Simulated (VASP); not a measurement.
# LiBH4 in VASP: a series of runs

The runs below take LiBH4 through single point, with r2SCAN+D3(BJ).

Program: VASP 6.6.1. These are calculated values, not measurements. Logs are shortened: lines on timing, memory, paths and dates and some standing lists are left out, and cuts for length are marked.

### Step 1. The cell of the first run

The structure is cubic, space group F-43m (No. 216). The conventional cell has a = 5.711 Å, b = 5.711 Å, c = 5.711 Å, α = 90.00°, β = 90.00°, γ = 90.00°. Li (site symmetry -43m) has 12 H at 2.37 Å and 6 B at 2.86 Å within 3.1 Å. Within 1.6 Å of B (site symmetry -43m) lie 4 H at 1.22 Å. Within 1.6 Å of H (site symmetry 3m) lie 1 B at 1.22 Å.

### Step 2. Single point, r2SCAN+D3(BJ)

POSCAR reads:

```
LiBH4
1.0
    0.0000000000      2.8553190000      2.8553190000
    2.8553190000      0.0000000000      2.8553190000
    2.8553190000      2.8553190000      0.0000000000
Li B H
1 1 4
Direct
    0.0000000000      0.0000000000      0.0000000000
    0.5000000000      0.5000000000      0.5000000000
    0.3767870000      0.3767870000      0.3767870000
    0.8696400000      0.3767870000      0.3767870000
    0.3767870000      0.3767870000      0.8696400000
    0.3767870000      0.8696400000      0.3767870000
```

INCAR.step1 reads:

```
SYSTEM = LiBH4
PREC = Accurate
ENCUT = 520
ISMEAR = -1
SIGMA = 0.02
LREAL = .False.
LASPH = .True.
NELM = 60
NBANDS = 14
GGA = PE
ALGO = Normal
EDIFF = 1E-4
LWAVE = .True.
LCHARG = .False.
```

INCAR.step2 reads:

```
SYSTEM = LiBH4
PREC = Accurate
ENCUT = 520
EDIFF = 1E-6
ISMEAR = -1
SIGMA = 0.02
LREAL = .False.
LASPH = .True.
NELM = 60
ALGO = Normal
ISIF = 2
LWAVE = .False.
LCHARG = .True.
METAGGA = R2SCAN
LMIXTAU = .True.
IVDW = 12
VDW_S6 = 1.0
VDW_S8 = 0.78981345
VDW_A1 = 0.49484001
VDW_A2 = 5.73083694
LELF = .True.
LVHAR = .True.
NBANDS = 14
ISTART = 1
```

KPOINTS reads:

```
Automatic mesh
0
Gamma
  6 6 6
  0 0 0
```

Potentials or basis: VASP PAW PBE potentials, release 64 (Li_sv, B, H).

Run with:

```console
$ cat potpaw_PBE.64/Li_sv/POTCAR potpaw_PBE.64/B/POTCAR potpaw_PBE.64/H/POTCAR > POTCAR
$ cp INCAR.step1 INCAR
$ mpirun -np 1 vasp_std > vasp.out
$ cp INCAR.step2 INCAR
$ mpirun -np 1 vasp_std > vasp.out
```

OUTCAR:

```text
SYSTEM = LiBH4
   PREC = Accurate
   ENCUT = 520
   EDIFF = 1E-6
   ISMEAR = -1
   LREAL = .False.
   LASPH = .True.
   NELM = 60
   ISIF = 2
   METAGGA = R2SCAN
   IVDW = 12
   ISTART = 1
 IVDW          = 12

 ion  position               nearest neighbor table
   1  0.000  0.000  0.000-
   2  0.500  0.500  0.500-   3 1.22   4 1.22   5 1.22   6 1.22
   3  0.377  0.377  0.377-   2 1.22
   4  0.870  0.377  0.377-   2 1.22
   5  0.377  0.377  0.870-   2 1.22
   6  0.377  0.870  0.377-   2 1.22

  LATTYP: Found a face centered cubic cell.
 ALAT       =     5.7106380000

  Lattice vectors:

 A1 = (   0.0000000000,   2.8553190000,   2.8553190000)
 A2 = (   2.8553190000,   0.0000000000,   2.8553190000)
 A3 = (   2.8553190000,   2.8553190000,   0.0000000000)

Analysis of symmetry for initial positions (statically):
=====================================================================
 Subroutine PRICEL returns:
 Original cell was already a primitive cell.

 Routine SETGRP: Setting up the symmetry group for a
 face centered cubic supercell.

 Subroutine GETGRP returns: Found 24 space group operations
 (whereof 24 operations were pure point group operations)
 out of a pool of 48 trial point group operations.

The static configuration has the point symmetry T_d .

Analysis of symmetry for dynamics (positions and initial velocities):
=====================================================================
 Subroutine PRICEL returns:
 Original cell was already a primitive cell.

 Routine SETGRP: Setting up the symmetry group for a
 face centered cubic supercell.

 Subroutine GETGRP returns: Found 24 space group operations
 (whereof 24 operations were pure point group operations)
 out of a pool of 48 trial point group operations.

The dynamic configuration has the point symmetry T_d .

 Subroutine INISYM returns: Found 24 space group operations
 (whereof 24 operations are pure point group operations),
 and found     1 'primitive' translations

----------------------------------------------------------------------------------------

                                     Primitive cell

  volume of cell :      46.5580

  direct lattice vectors                    reciprocal lattice vectors
     0.000000000  2.855319000  2.855319000    -0.175111783  0.175111783  0.175111783
     2.855319000  0.000000000  2.855319000     0.175111783 -0.175111783  0.175111783
     2.855319000  2.855319000  0.000000000     0.175111783  0.175111783 -0.175111783

  length of vectors
     4.038030855  4.038030855  4.038030855     0.303302504  0.303302504  0.303302504

  position of ions in fractional coordinates (direct lattice)
     0.000000000  0.000000000  0.000000000
     0.500000000  0.500000000  0.500000000
     0.376787000  0.376787000  0.376787000
     0.869640000  0.376787000  0.376787000
     0.376787000  0.376787000  0.869640000
     0.376787000  0.869640000  0.376787000

  ion indices of the primitive-cell ions
   primitive index   ion index
                 1           1
                 2           2
                 3           3
                 4           4
                 5           5
                 6           6

----------------------------------------------------------------------------------------

 KPOINTS: Automatic mesh

Automatic generation of k-mesh.
 Grid dimensions read from file:
 generate k-points for:    6    6    6

 Generating k-lattice:

  Cartesian coordinates                     Fractional coordinates (reciprocal lattice)
    -0.029185297  0.029185297  0.029185297     0.166666667  0.000000000  0.000000000
     0.029185297 -0.029185297  0.029185297     0.000000000  0.166666667  0.000000000
     0.029185297  0.029185297 -0.029185297     0.000000000  0.000000000  0.166666667

  Length of vectors
     0.050550417  0.050550417  0.050550417

  Shift w.r.t. Gamma in fractional coordinates (k-lattice)
     0.000000000  0.000000000  0.000000000

 Subroutine IBZKPT returns following result:
 ===========================================

 Found     16 irreducible k-points:

 Following reciprocal coordinates:
            Coordinates               Weight
  0.000000  0.000000  0.000000      1.000000
  0.166667  0.000000  0.000000      8.000000
  0.333333  0.000000  0.000000      8.000000
  0.500000  0.000000  0.000000      4.000000
  0.166667  0.166667  0.000000      6.000000
  0.333333  0.166667  0.000000     24.000000
[... 8 lines left out ...]
 -0.333333  0.333333  0.166667     24.000000
 -0.333333  0.500000  0.166667     12.000000
   k-points           NKPTS =     16   k-points in BZ     NKDIM =     16   number of bands    NBANDS=     14
   number of dos      NEDOS =    301   number of ions     NIONS =      6
   total plane-waves  NPLWV =  27000
   dimension x,y,z NGX =    30 NGY =   30 NGZ =   30
   dimension x,y,z NGXF=    60 NGYF=   60 NGZF=   60
   ions per type =               1   1   4
   NGX,Y,Z   is equivalent  to a cutoff of  12.35, 12.35, 12.35 a.u.
   NGXF,Y,Z  is equivalent  to a cutoff of  24.70, 24.70, 24.70 a.u.
 SYSTEM =  LiBH4
   PREC   = accura    normal or accurate (medium, high low for compatibility)
   ISTART =      1    job   : 0-new  1-cont  2-samecut
   ICHARG =      0    charge: 1-file 2-atom 10-const
   ISPIN  =      1    spin polarized calculation?
   LNONCOLLINEAR =      F non collinear calculations
   LSORBIT =      F    spin-orbit coupling
   LASPH  =      T    aspherical Exc in radial PAW
   ENCUT  =  520.0 eV  38.22 Ry    6.18 a.u.   7.51  7.51  7.51*2*pi/ulx,y,z
   NELM   =     60;   NELMIN=  2; NELMDL=  0     # of ELM steps
   EDIFF  = 0.1E-05   stopping-criterion for ELM
   LREAL  =      F    real-space projection
   EDIFFG = 0.1E-04   stopping-criterion for IOM
   NSW    =      0    number of steps for IOM
   IBRION =     -1    ionic relax: 0-MD 1-quasi-New 2-CG
   NFREE  =      0    steps in history (QN), initial steepest desc. (CG)
   ISIF   =      2    stress and relaxation
   ISYM   =      2    0-nonsym 1-usesym 2-fastsym
   POTIM  = 0.5000    time-step for ionic-motion
   TEBEG  =    0.0;   TEEND  =   0.0 temperature during run
   PSTRESS=    0.0 pullay stress
   NELECT =      10.0000    total number of electrons
   NUPDOWN=      -1.0000    fix difference up-down
   EMIN   =  10.00;   EMAX   =-10.00  energy-range for DOS
   EFERMI =   0.00;   METHOD = LEGACY
   ISMEAR =    -1;   SIGMA  =   0.02  broadening in eV -4-tet -1-fermi 0-gaus
   EFERMI_NEDOS =   21; number of points for ismear=-14 and -15
   IALGO  =     38    algorithm
   IMIX   =      4    mixing-type and parameters
     AMIX     =   0.40;   BMIX     =  1.00
     AMIX_MAG =   1.60;   BMIX_MAG =  1.00
  volume/ion in A,a.u.               =       7.76        52.36
  Fermi-wavevector in a.u.,A,eV,Ry     =   0.980416  1.852717 13.078120  0.961215
  Thomas-Fermi vector in A             =   2.111344
   LORBIT       =      0    0 simple, 1 ext, 2 COOP (PROOUT), +10 PAW based schemes
   METAGGA = R2SCAN    functional components
   LHFCALC =     F    Hartree Fock is set to
   AEXX    =    0.0000 exact exchange contribution
   IVDW    =    12    specifies the selected vdW correction
   LEPSILON=     F    determine dielectric tensor
   LRPA    =     F    only Hartree local field effects (RPA)
 non-spin polarized calculation
  energy-cutoff  :      520.00
  volume of cell :       46.56
 maximum number of plane-waves:      1272
   NGX = 15   NGY = 15   NGZ = 15

 number of electron       9.9999990 magnetization

 Free energy of the ion-electron system (eV)
  ---------------------------------------------------
  ext. energy  EPLUGINS =         0.00000000
  ---------------------------------------------------
  free energy    TOTEN  =       -25.40862319 eV

  energy without entropy =      -25.40862319  energy(sigma->0) =      -25.40862319

 E-fermi :  -2.0320     XC(G=0):  -8.4220

 val. band max:       -2.4782860404   @ k =   0.0000   0.0000   0.0000
 cond. band min:       4.2219548785   @ k =   0.5000   0.5000   0.0000
 fundamental gap:      6.7002409189
 Fermi energy:        -2.0320217598

 k-point     1 :       0.0000    0.0000    0.0000
  band No.  band energies     occupation
      1     -48.1151      2.00000
      2     -10.6080      2.00000
      3      -2.4783      2.00000
      4      -2.4783      2.00000
      5      -2.4783      2.00000
      6       5.6890      0.00000
      7       7.0912      0.00000
      8       7.0912      0.00000
      9       7.0913      0.00000
     10       9.1579      0.00000
     11      11.1646      0.00000
     12      11.1646      0.00000
     13      11.1650      0.00000
     14      12.6647      0.00000

 k-point     2 :       0.1667    0.0000    0.0000
  band No.  band energies     occupation
      1     -48.1150      2.00000
      2     -10.3740      2.00000
      3      -3.2781      2.00000
      4      -2.5620      2.00000
      5      -2.5620      2.00000
      6       5.6273      0.00000
      7       6.7935      0.00000
      8       7.2786      0.00000
      9       7.2787      0.00000
     10      10.1345      0.00000
     11      10.1347      0.00000
     12      10.1824      0.00000
     13      12.4882      0.00000
     14      14.9283      0.00000

 k-point     3 :       0.3333    0.0000    0.0000
  band No.  band energies     occupation
      1     -48.1148      2.00000
      2      -9.7779      2.00000
      3      -4.7874      2.00000
      4      -2.7170      2.00000
      5      -2.7170      2.00000
      6       4.6190      0.00000
      7       7.0128      0.00000
      8       7.0130      0.00000
      9       8.4677      0.00000
     10      10.7682      0.00000
     11      10.8819      0.00000
     12      10.8820      0.00000
     13      15.3425      0.00000
     14      16.6388      0.00000

 k-point     4 :       0.5000    0.0000    0.0000
  band No.  band energies     occupation
      1     -48.1145      2.00000
      2      -9.3558      2.00000
      3      -5.5951      2.00000
      4      -2.7888      2.00000
      5      -2.7888      2.00000
      6       4.2522      0.00000
      7       6.7333      0.00000
      8       6.7335      0.00000
      9       9.6665      0.00000
     10      11.0510      0.00000
     11      12.4822      0.00000
     12      12.4823      0.00000
     13      14.0728      0.00000
     14      15.1311      0.00000

 k-point     5 :       0.1667    0.1667    0.0000
  band No.  band energies     occupation
      1     -48.1150      2.00000
      2     -10.2919      2.00000
      3      -3.2585      2.00000
      4      -2.7472      2.00000
      5      -2.7472      2.00000
      6       5.7663      0.00000
      7       6.4964      0.00000
      8       7.5642      0.00000
      9       7.5643      0.00000
     10       8.2018      0.00000
     11      11.7189      0.00000
[... 140 lines left out ...]
 k-point    14 :       0.5000    0.3333    0.1667
  band No.  band energies     occupation
      1     -48.1146      2.00000
      2      -9.2631      2.00000
      3      -5.2062      2.00000
      4      -3.5434      2.00000
      5      -3.0687      2.00000
      6       5.4324      0.00000
      7       6.5132      0.00000
      8       6.8873      0.00000
      9       8.9160      0.00000
     10       9.7466      0.00000
     11      12.4840      0.00000
     12      13.5781      0.00000
     13      14.8060      0.00000
     14      16.2684      0.00000

 k-point    15 :      -0.3333    0.3333    0.1667
  band No.  band energies     occupation
      1     -48.1145      2.00000
      2      -8.8970      2.00000
      3      -5.6990      2.00000
      4      -3.7475      2.00000
      5      -3.2087      2.00000
      6       5.6119      0.00000
      7       6.3520      0.00000
      8       7.5900      0.00000
      9       8.4616      0.00000
     10      10.6189      0.00000
     11      11.6645      0.00000
     12      13.3963      0.00000
     13      15.0397      0.00000
     14      17.3424      0.00000

 k-point    16 :      -0.3333    0.5000    0.1667
  band No.  band energies     occupation
      1     -48.1144      2.00000
      2      -8.6902      2.00000
      3      -5.9196      2.00000
      4      -3.7195      2.00000
      5      -3.4436      2.00000
      6       5.2677      0.00000
      7       6.2204      0.00000
      8       8.0728      0.00000
      9       8.5265      0.00000
     10      10.8838      0.00000
     11      12.5487      0.00000
     12      12.9179      0.00000
     13      16.1423      0.00000
     14      17.0521      0.00000

------------------------ aborting loop because EDIFF is reached ----------------------------------------

 Edisp (eV)   -0.24486

 E8    (eV) :    -0.0542

  FORCE on cell =-STRESS in cart. coord.  units (eV):
  Direction    XX          YY          ZZ          XY          YZ          ZX
  --------------------------------------------------------------------------------------
  -------------------------------------------------------------------------------------
  Total      -0.56261    -0.56261    -0.56261     0.00000     0.00000     0.00000
  in kB     -19.36078   -19.36078   -19.36078     0.00000     0.00000     0.00000
  external pressure =      -19.36 kB  Pullay stress =        0.00 kB

 VOLUME and BASIS-vectors are now :
 -----------------------------------------------------------------------------
  energy-cutoff  :      520.00
  volume of cell :       46.56
      direct lattice vectors                 reciprocal lattice vectors
     0.000000000  2.855319000  2.855319000    -0.175111783  0.175111783  0.175111783
     2.855319000  0.000000000  2.855319000     0.175111783 -0.175111783  0.175111783
     2.855319000  2.855319000  0.000000000     0.175111783  0.175111783 -0.175111783

 POSITION                                       TOTAL-FORCE (eV/Angst)
 -----------------------------------------------------------------------------------
      0.00000      0.00000      0.00000        -0.000000     -0.000000     -0.000000
      2.85532      2.85532      2.85532        -0.000000     -0.000000     -0.000000
      2.15169      2.15169      2.15169         0.097892      0.097892      0.097892
      2.15169      3.55895      3.55895         0.097892     -0.097892     -0.097892
      3.55895      3.55895      2.15169        -0.097892     -0.097892      0.097892
      3.55895      2.15169      3.55895        -0.097892      0.097892     -0.097892
 -----------------------------------------------------------------------------------
    total drift:                               -0.000308     -0.000308     -0.000308

  FREE ENERGIE OF THE ION-ELECTRON SYSTEM (eV)
  ---------------------------------------------------
  free  energy   TOTEN  =       -25.6534782437 eV

  energy  without entropy=      -25.6534782437  energy(sigma->0) =      -25.65347824
```

Run time: 32 s. Hardware: 1 thread of AMD EPYC 9R45 (Zen 5), shared host; peak memory 0.14 GiB.

What came out:

```yaml
Free_energy: -25.6535 eV
Largest_force: 0.170 eV/Å
Band_gap_on_the_k_mesh: 6.70 eV, indirect (least direct gap 7.04 eV)
Dispersion_energy_per_atom: -0.041 eV
```

Forces in eV/Å, atoms in the order of the input:
```
Li   0.000  0.000  0.000
B    0.000  0.000  0.000
H    0.098  0.098  0.098
H    0.098 -0.098 -0.098
H   -0.098 -0.098  0.098
H   -0.098  0.098 -0.098
```

Caveat: the cutoff is under 1.25 times the usual one of these potentials, so pressure, stress and relaxed cells hold a basis-set (Pulay) error; the PAW data sets were made with another functional, which shifts forces and pressure a little. A k mesh can miss the band edges.

(Part 1 of 2 ends here.)
